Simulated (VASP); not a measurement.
# BAu4 in VASP: further runs

BAu4 is run at these levels: PBEsol; tasks: single point.

Program: VASP 6.6.1. These are calculated values, not measurements. Logs are shortened: lines on timing, memory, paths and dates and some standing lists are left out, and cuts for length are marked.

## Step 1: The cell of the first run

The cell holds a slab with vacuum, 5 atoms: a = 2.865 Å, b = 2.865 Å, c = 26.186 Å, α = 90.00°, β = 90.00°, γ = 120.00°.

## Step 2: Single point, PBEsol

Input file INCAR:

```
PREC = Accurate
ENCUT = 520
EDIFF = 1E-7
ISMEAR = 0
SIGMA = 0.1
LREAL = F
LASPH = T
NELM = 80
ALGO = Normal
ISIF = 2
LWAVE = F
LCHARG = T
LDIPOL = T
IDIPOL = 3
DIPOL = 0.5 0.5 0.506
GGA = PS
LELF = T
LVHAR = T
LVACPOTAV = T
NBANDS = 32
```

Input file KPOINTS:

```
Automatic mesh
0
Gamma
  12 12 1
```

Input file POSCAR:

```
BAu4
1.0
    2.8651901233      0.0000000000      0.0000000000
   -1.4325950616      2.4813274334      0.0000000000
    0.0000000000      0.0000000000     26.1858669935
Au B
4 1
Direct
    0.3333333333      0.6666666667      0.3246025806
    0.6666666667      0.3333333333      0.4160751676
    0.3333333333      0.6666666667      0.5078932380
    0.6666666667      0.3333333333      0.6022485202
    0.6666666667      0.3333333333      0.6800559104
```

Potentials or basis: VASP PAW PBE potentials, release 64 (Au, B).

Run with:

```bash
cat potpaw_PBE.64/Au/POTCAR potpaw_PBE.64/B/POTCAR > POTCAR
mpirun -np 1 vasp_std > vasp.out
```

OUTCAR:

```text
PREC = Accurate
   ENCUT = 520
   EDIFF = 1E-7
   ISMEAR = 0
   LREAL = F
   LASPH = T
   NELM = 80
   ISIF = 2
   GGA = PS

 ion  position               nearest neighbor table
   1  0.333  0.667  0.325-   2 2.91   2 2.91   2 2.91
   2  0.667  0.333  0.416-   1 2.91   1 2.91   1 2.91   3 2.92   3 2.92   3 2.92
   3  0.333  0.667  0.508-   2 2.92   2 2.92   2 2.92   4 2.97   4 2.97   4 2.97
   4  0.667  0.333  0.602-   5 2.04   3 2.97   3 2.97   3 2.97
   5  0.667  0.333  0.680-   4 2.04

  LATTYP: Found a hexagonal cell.
 ALAT       =     2.8651901233
 C/A-ratio  =     9.1393121806

  Lattice vectors:

 A1 = (   2.8651901233,   0.0000000000,   0.0000000000)
 A2 = (  -1.4325950616,   2.4813274334,   0.0000000000)
 A3 = (   0.0000000000,   0.0000000000,  26.1858669935)

Analysis of symmetry for initial positions (statically):
=====================================================================
 Subroutine PRICEL returns:
 Original cell was already a primitive cell.

 Routine SETGRP: Setting up the symmetry group for a
 hexagonal supercell.

 Subroutine GETGRP returns: Found  6 space group operations
 (whereof  6 operations were pure point group operations)
 out of a pool of 24 trial point group operations.

The static configuration has the point symmetry C_3v.

Analysis of symmetry for dynamics (positions and initial velocities):
=====================================================================
 Subroutine PRICEL returns:
 Original cell was already a primitive cell.

 Routine SETGRP: Setting up the symmetry group for a
 hexagonal supercell.

 Subroutine GETGRP returns: Found  6 space group operations
 (whereof  6 operations were pure point group operations)
 out of a pool of 24 trial point group operations.

The dynamic configuration has the point symmetry C_3v.

 Subroutine INISYM returns: Found  6 space group operations
 (whereof  6 operations are pure point group operations),
 and found     1 'primitive' translations

----------------------------------------------------------------------------------------

                                     Primitive cell

  volume of cell :     186.1678

  direct lattice vectors                    reciprocal lattice vectors
     2.865190123  0.000000000  0.000000000     0.349016979  0.201505047  0.000000000
    -1.432595062  2.481327433  0.000000000     0.000000000  0.403010093  0.000000000
     0.000000000  0.000000000 26.185866993     0.000000000  0.000000000  0.038188539

  length of vectors
     2.865190123  2.865190123 26.185866993     0.403010093  0.403010093  0.038188539

  position of ions in fractional coordinates (direct lattice)
     0.333333333  0.666666667  0.324602581
     0.666666667  0.333333333  0.416075168
     0.333333333  0.666666667  0.507893238
     0.666666667  0.333333333  0.602248520
     0.666666667  0.333333333  0.680055910

  ion indices of the primitive-cell ions
   primitive index   ion index
                 1           1
                 2           2
                 3           3
                 4           4
                 5           5

----------------------------------------------------------------------------------------

 KPOINTS: Automatic mesh

Automatic generation of k-mesh.
 Grid dimensions read from file:
 generate k-points for:   12   12    1

 Generating k-lattice:

  Cartesian coordinates                     Fractional coordinates (reciprocal lattice)
     0.029084748  0.016792087  0.000000000     0.083333333  0.000000000  0.000000000
     0.000000000  0.033584174  0.000000000     0.000000000  0.083333333  0.000000000
     0.000000000  0.000000000  0.038188539     0.000000000  0.000000000  1.000000000

  Length of vectors
     0.033584174  0.033584174  0.038188539

  Shift w.r.t. Gamma in fractional coordinates (k-lattice)
     0.000000000  0.000000000  0.000000000

 Subroutine IBZKPT returns following result:
 ===========================================

 Found     19 irreducible k-points:

 Following reciprocal coordinates:
            Coordinates               Weight
  0.000000  0.000000  0.000000      1.000000
  0.083333  0.000000  0.000000      6.000000
  0.166667 -0.000000  0.000000      6.000000
  0.250000  0.000000  0.000000      6.000000
  0.333333 -0.000000  0.000000      6.000000
  0.416667 -0.000000  0.000000      6.000000
[... 11 lines left out ...]
  0.333333  0.250000  0.000000     12.000000
  0.333333  0.333333  0.000000      2.000000
   k-points           NKPTS =     19   k-points in BZ     NKDIM =     19   number of bands    NBANDS=     32
   number of dos      NEDOS =    301   number of ions     NIONS =      5
   total plane-waves  NPLWV = 112896
   dimension x,y,z NGX =    24 NGY =   24 NGZ =  196
   dimension x,y,z NGXF=    48 NGYF=   48 NGZF=  392
   ions per type =               4   1
   NGX,Y,Z   is equivalent  to a cutoff of  13.93, 13.93, 12.44 a.u.
   NGXF,Y,Z  is equivalent  to a cutoff of  27.85, 27.85, 24.89 a.u.
 SYSTEM =  unknown system
   PREC   = accura    normal or accurate (medium, high low for compatibility)
   ISTART =      0    job   : 0-new  1-cont  2-samecut
   ICHARG =      2    charge: 1-file 2-atom 10-const
   ISPIN  =      1    spin polarized calculation?
   LNONCOLLINEAR =      F non collinear calculations
   LSORBIT =      F    spin-orbit coupling
   LASPH  =      T    aspherical Exc in radial PAW
   ENCUT  =  520.0 eV  38.22 Ry    6.18 a.u.   5.33  5.33 48.69*2*pi/ulx,y,z
   NELM   =     80;   NELMIN=  2; NELMDL= -5     # of ELM steps
   EDIFF  = 0.1E-06   stopping-criterion for ELM
   LREAL  =      F    real-space projection
   EDIFFG = 0.1E-05   stopping-criterion for IOM
   NSW    =      0    number of steps for IOM
   IBRION =     -1    ionic relax: 0-MD 1-quasi-New 2-CG
   NFREE  =      0    steps in history (QN), initial steepest desc. (CG)
   ISIF   =      2    stress and relaxation
   ISYM   =      2    0-nonsym 1-usesym 2-fastsym
   POTIM  = 0.5000    time-step for ionic-motion
   TEBEG  =    0.0;   TEEND  =   0.0 temperature during run
   PSTRESS=    0.0 pullay stress
   NELECT =      47.0000    total number of electrons
   NUPDOWN=      -1.0000    fix difference up-down
   EMIN   =  10.00;   EMAX   =-10.00  energy-range for DOS
   EFERMI =   0.00;   METHOD = LEGACY
   ISMEAR =     0;   SIGMA  =   0.10  broadening in eV -4-tet -1-fermi 0-gaus
   EFERMI_NEDOS =   21; number of points for ismear=-14 and -15
   IALGO  =     38    algorithm
   IMIX   =      4    mixing-type and parameters
     AMIX     =   0.40;   BMIX     =  1.00
     AMIX_MAG =   1.60;   BMIX_MAG =  1.00
  volume/ion in A,a.u.               =      37.23       251.26
  Fermi-wavevector in a.u.,A,eV,Ry     =   1.034680  1.955261 14.565883  1.070562
  Thomas-Fermi vector in A             =   2.168987
   LORBIT       =      0    0 simple, 1 ext, 2 COOP (PROOUT), +10 PAW based schemes
   GGA     = PS    functional components
   LHFCALC =     F    Hartree Fock is set to
   AEXX    =    0.0000 exact exchange contribution
   IVDW    =     0    specifies the selected vdW correction
   LEPSILON=     F    determine dielectric tensor
   LRPA    =     F    only Hartree local field effects (RPA)
 non-spin polarized calculation
 Gauss-broadening in eV      SIGMA  =   0.10
  energy-cutoff  :      520.00
  volume of cell :      186.17
 maximum number of plane-waves:      5043
 NGX is ok and might be reduce to    24
   NGX = 11   NGY = 11   NGZ = 97

 dipolmoment           0.000000      0.000000     -0.185746 electrons x Angstroem

 number of electron      47.0000005 magnetization

 dipolmoment           0.000000      0.000000      0.029071 electrons x Angstroem

 Free energy of the ion-electron system (eV)
  ---------------------------------------------------
  ext. energy  EPLUGINS =         0.00000000
  ---------------------------------------------------
  free energy    TOTEN  =       -18.76209245 eV

  energy without entropy =      -18.75386980  energy(sigma->0) =      -18.75798113

 E-fermi :   0.3997     XC(G=0):  -6.0293

 val. band max:        0.2951931306   @ k =   0.2500   0.2500   0.0000
 cond. band min:       0.4450865392   @ k =   0.4167  -0.0000   0.0000
 fundamental gap:      0.1498934087
 Fermi energy:         0.3997206787

 k-point     1 :       0.0000    0.0000    0.0000
  band No.  band energies     occupation
      1      -9.5365      2.00000
      2      -8.7489      2.00000
      3      -7.5535      2.00000
      4      -7.2159      2.00000
      5      -6.9072      2.00000
      6      -4.6365      2.00000
[... 24 lines left out ...]
     31       6.4718      0.00000
     32       6.8979      0.00000

 k-point     2 :       0.0833    0.0000    0.0000
  band No.  band energies     occupation
      1      -9.3553      2.00000
      2      -8.5535      2.00000
      3      -7.3732      2.00000
      4      -7.0432      2.00000
      5      -6.7078      2.00000
      6      -4.7063      2.00000
[... 24 lines left out ...]
     31       6.3315      0.00000
     32       7.0611      0.00000

 k-point     3 :       0.1667   -0.0000    0.0000
  band No.  band energies     occupation
      1      -8.8594      2.00000
      2      -8.0084      2.00000
      3      -6.9062      2.00000
      4      -6.5718      2.00000
      5      -6.1969      2.00000
      6      -4.9010      2.00000
[... 24 lines left out ...]
     31       6.7351      0.00000
     32       7.5420      0.00000

 k-point     4 :       0.2500    0.0000    0.0000
  band No.  band energies     occupation
      1      -8.1846      2.00000
      2      -7.2776      2.00000
      3      -6.4386      2.00000
      4      -6.1504      2.00000
      5      -5.7981      2.00000
      6      -5.2105      2.00000
[... 479 lines left out ...]
     31       7.0269      0.00000
     32       7.5659      0.00000

 k-point    18 :       0.3333    0.2500    0.0000
  band No.  band energies     occupation
      1      -6.4846      2.00000
      2      -5.8829      2.00000
      3      -5.6944      2.00000
      4      -5.4330      2.00000
      5      -5.3012      2.00000
      6      -5.1289      2.00000
[... 24 lines left out ...]
     31       6.5086      0.00000
     32       6.9896      0.00000

 k-point    19 :       0.3333    0.3333    0.0000
  band No.  band energies     occupation
      1      -6.3808      2.00000
      2      -5.6589      2.00000
      3      -5.6051      2.00000
      4      -5.3009      2.00000
      5      -5.1934      2.00000
      6      -4.9420      2.00000
[... 24 lines left out ...]
     31       6.1056      0.00000
     32       6.9226      0.00000

------------------------ aborting loop because EDIFF is reached ----------------------------------------

  FORCE on cell =-STRESS in cart. coord.  units (eV):
  Direction    XX          YY          ZZ          XY          YZ          ZX
  --------------------------------------------------------------------------------------
  -------------------------------------------------------------------------------------
  Total       -3.5764078     -3.5764078      0.2605421     -0.0000000      0.0000000      0.0000000
  in kB      -30.7789032    -30.7789032      2.2422496     -0.0000000      0.0000000      0.0000000
  external PRESSURE =     -19.7718522 kB  Pullay stress =       0.0000000 kB

 VOLUME and BASIS-vectors are now :
 -----------------------------------------------------------------------------
  energy-cutoff  :      520.00
  volume of cell :      186.17
      direct lattice vectors                 reciprocal lattice vectors
     2.865190123  0.000000000  0.000000000     0.349016979  0.201505047  0.000000000
    -1.432595062  2.481327433  0.000000000     0.000000000  0.403010093  0.000000000
     0.000000000  0.000000000 26.185866993     0.000000000  0.000000000  0.038188539

 POSITION                                       TOTAL-FORCE (eV/Angst)
 -----------------------------------------------------------------------------------
     -0.00000      1.65422      8.50000         0.000000     -0.000000     -0.112134
      1.43260      0.82711     10.89529        -0.000000      0.000000      0.107820
     -0.00000      1.65422     13.29962        -0.000000     -0.000000      0.015317
      1.43260      0.82711     15.77040        -0.000000      0.000000     -0.042898
      1.43260      0.82711     17.80785         0.000000     -0.000000      0.031894
 -----------------------------------------------------------------------------------
    total drift:                               -0.000000     -0.000000     -0.000182

  FREE ENERGIE OF THE ION-ELECTRON SYSTEM (eV)
  ---------------------------------------------------
  free  energy   TOTEN  =       -18.7620924500 eV

  energy  without entropy=      -18.7538698005  energy(sigma->0) =      -18.75798113

 vacuum level on the upper side and lower side of the slab         6.405         5.665
```

It took 4.5 min on 1 thread of Intel Xeon 6975P-C, shared host; peak memory 0.38 GiB.

What came out:

```
Free energy   : -18.7621 eV
Largest force : 0.112 eV/Å
```

Forces on the atoms (eV/Å):
```
Au   0.000  0.000 -0.112
Au   0.000  0.000  0.108
Au   0.000  0.000  0.015
Au   0.000  0.000 -0.043
B    0.000  0.000  0.032
```

Levels at points of the mesh, in eV from the Fermi level:
```tsv
k point	band 20	band 21	band 22	band 23	band 24	band 25	band 26	band 27	band 28	band 29
(0.00, 0.00, 0.00)	-3.09	-2.49	-2.49	-2.15	-2.15	-1.91	-0.45	4.17	5.20	5.68
(0.50, 0.00, 0.00)	-1.65	-1.48	-1.48	0.16	0.65	1.42	1.74	1.89	3.90	4.36
```

Caveat: the PAW data sets were made with another functional, which shifts forces and pressure a little; spin-orbit coupling is left out, which moves the levels of the heavy elements.

## Step 3: Single point, PBEsol

Input file INCAR:

```
PREC = Accurate ; ENCUT = 520
EDIFF = 1E-7 ; ISMEAR = 0
SIGMA = 0.1 ; LREAL = F
LASPH = T ; NELM = 60
ALGO = Normal ; ISIF = 2
LWAVE = F ; LCHARG = F
LDIPOL = T ; IDIPOL = 3
DIPOL = 0.5 0.5 0.500 ; GGA = PS
NBANDS = 32
```

Input file KPOINTS:

```
regular mesh
0
Gamma
  12 12 1
```

Input file POSCAR:

```
BAu4
1.0
    2.8651901233      0.0000000000      0.0000000000
   -1.4325950616      2.4813274334      0.0000000000
    0.0000000000      0.0000000000     26.1858669935
Au B
4 1
Direct
    0.3333333333      0.6666666667      0.3246025806
    0.6666666667      0.3333333333      0.4160751676
    0.3333333333      0.6666666667      0.5072347603
    0.6666666667      0.3333333333      0.6005263961
    0.0000000000      0.0000000000      0.6529220170
```

Potentials or basis: VASP PAW PBE potentials, release 64 (Au, B).

Run with:

```bash
cat potpaw_PBE.64/Au/POTCAR potpaw_PBE.64/B/POTCAR > POTCAR
mpirun -np 1 vasp_std > vasp.out
```

It took 4.3 min on 1 thread of Intel Xeon 6975P-C, shared host; peak memory 0.38 GiB.

Results (log left out):

```yaml
Free_energy: -19.0415 eV
Largest_force: 0.087 eV/Å
```

Forces on the atoms (eV/Å):
```
Au   0.000  0.000 -0.050
Au   0.000  0.000  0.087
Au   0.000  0.000 -0.018
Au   0.000  0.000 -0.020
B    0.000  0.000  0.001
```

Levels at points of the mesh, in eV from the Fermi level:
| k point | band 20 | band 21 | band 22 | band 23 | band 24 | band 25 | band 26 | band 27 | band 28 | band 29 |
| --- | --- | --- | --- | --- | --- | --- | --- | --- | --- | --- |
| (0.00, 0.00, 0.00) | -3.18 | -2.57 | -2.57 | -2.14 | -2.14 | -1.03 | -0.15 | 4.41 | 5.30 | 5.39 |
| (0.50, 0.00, 0.00) | -1.79 | -1.70 | -1.48 | -0.01 | 0.46 | 0.81 | 1.48 | 3.62 | 3.74 | 3.99 |

Caveat: the PAW data sets were made with another functional, which shifts forces and pressure a little; spin-orbit coupling is left out, which moves the levels of the heavy elements.

## Step 4: Single point, PBEsol

Input file INCAR:

```
SYSTEM = BAu4
  PREC = Accurate
  ENCUT = 520
  EDIFF = 1E-6
  ISMEAR = 0
  SIGMA = 0.1
  LREAL = .FALSE.
  LASPH = .TRUE.
  NELM = 80
  ALGO = Normal
  ISIF = 2
  LWAVE = .FALSE.
  LCHARG = .FALSE.
  LDIPOL = .TRUE.
  IDIPOL = 3
  DIPOL = 0.5 0.5 0.500
  GGA = PS
  NBANDS = 32
```

Input file KPOINTS:

```
regular mesh
0
G
  12 12 1
  0 0 0
```

Input file POSCAR:

```
BAu4
1.0
    2.8651901233      0.0000000000      0.0000000000
   -1.4325950616      2.4813274334      0.0000000000
    0.0000000000      0.0000000000     26.1858669935
Au B
4 1
Direct
    0.3333333333      0.6666666667      0.3246025806
    0.6666666667      0.3333333333      0.4160751676
    0.3360417865      0.6639582135      0.5069147621
    0.6706120486      0.3293879514      0.6001416153
    0.0040026898     -0.0040026898      0.6524051952
```

Run with:

```bash
cat potpaw_PBE.64/Au/POTCAR potpaw_PBE.64/B/POTCAR > POTCAR
mpirun -np 1 vasp_std > vasp.out
```

Run time: 7.3 min. Hardware: 1 thread of Intel Xeon 6975P-C, shared host; peak memory 0.46 GiB.

It converged, with:

- Free energy: -19.0416 eV
- Largest force: 0.052 eV/Å

Forces in eV/Å, atoms in the order of the input:
```
Au   0.001  0.000 -0.048
Au   0.004 -0.002  0.052
Au  -0.002  0.001  0.009
Au  -0.001  0.001 -0.033
B   -0.001  0.001  0.020
```

Levels at points of the mesh, in eV from the Fermi level:
```
           k point  band 21  band 22  band 23  band 24  band 25  band 26  band 27  band 28
(0.00, 0.00, 0.00)    -2.57    -2.56    -2.14    -2.14    -1.02    -0.15     4.44     5.24
(0.50, 0.00, 0.00)    -1.70    -1.47    -0.01     0.46     0.82     1.48     3.63     3.74
(0.50, 0.50, 0.00)    -1.70    -1.47     0.00     0.46     0.81     1.47     3.60     3.74
```

Caveat: the PAW data sets were made with another functional, which shifts forces and pressure a little; spin-orbit coupling is left out, which moves the levels of the heavy elements.
